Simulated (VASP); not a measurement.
Set up this calculation in VASP 6.6.1, as the native input.

```
Task                   : single point
Functional             : PBE
Potentials or basis    : VASP PAW PBE potentials, release 64 (Nd, Ge_d, Fe)
Cutoff                 : 520 eV
k mesh                 : 7 × 7 × 7
Occupations            : fermi-dirac, width 0.05 eV
Spin                   : collinear spin, ferromagnetic start
Starting moments       : [3.0, 0.0, 3.0] μB
Further INCAR settings : ALGO = Normal; EDIFF = 1e-07; NBANDS = 29
```

The structure of NdFeGe lies in POSCAR:

```
NdFeGe
1.0
    4.2056977327      0.0000000000      0.0000000000
   -2.1028488664      3.6422410772      0.0000000000
    0.0000000000      0.0000000000      4.1242890000
Nd Ge Fe
1 1 1
Direct
    0.6666666667      0.3333333333      0.0000000000
    0.3333333333      0.6666666667      0.5000000000
    0.0000000000      0.0000000000      0.5000000000
```

The cell comes from a database or a generator and needn't be the stable form of this composition.

One way to write it, as run:

INCAR

```
PREC = Accurate ; ENCUT = 520
EDIFF = 1E-7 ; ISMEAR = -1
SIGMA = 0.05 ; LREAL = F
LASPH = T ; NELM = 100
ALGO = Normal ; ISIF = 2
LWAVE = F ; LCHARG = F
ISPIN = 2 ; MAGMOM = 3 0 3
LORBIT = 11 ; LMAXMIX = 6
GGA = PE ; NBANDS = 29
```

KPOINTS

```
regular mesh
0
Gamma
  7 7 7
```

Potentials or basis: VASP PAW PBE potentials, release 64 (Nd, Ge_d, Fe).

The run is started by

```bash
$ cat potpaw_PBE.64/Nd/POTCAR potpaw_PBE.64/Ge_d/POTCAR potpaw_PBE.64/Fe/POTCAR > POTCAR
$ mpirun -np 1 vasp_std > vasp.out
```

Results of the run:

```yaml
Pressure: -1.6 GPa
Band_gap_on_the_k_mesh: none (metal or under the smearing width)
Net_moment: 5.17 μB per cell
Site_moments: Nd +3.00; Ge -0.05; Fe +1.88 μB
Valence_electrons_inside_the_program's_atomic_spheres: Nd 11.12; Ge 12.46; Fe 7.12
```

Caveat: the magnetic or orbital state may not be the lowest; spin-orbit coupling is left out, which moves the levels of the heavy elements; without U or exact exchange the f levels are misplaced, which can close gaps and shift moments and volumes.

It took 99 s on 1 thread of Intel(R) Xeon(R) 6975P-C (Granite Rapids), with other jobs on the host, peak memory 0.27 GiB.
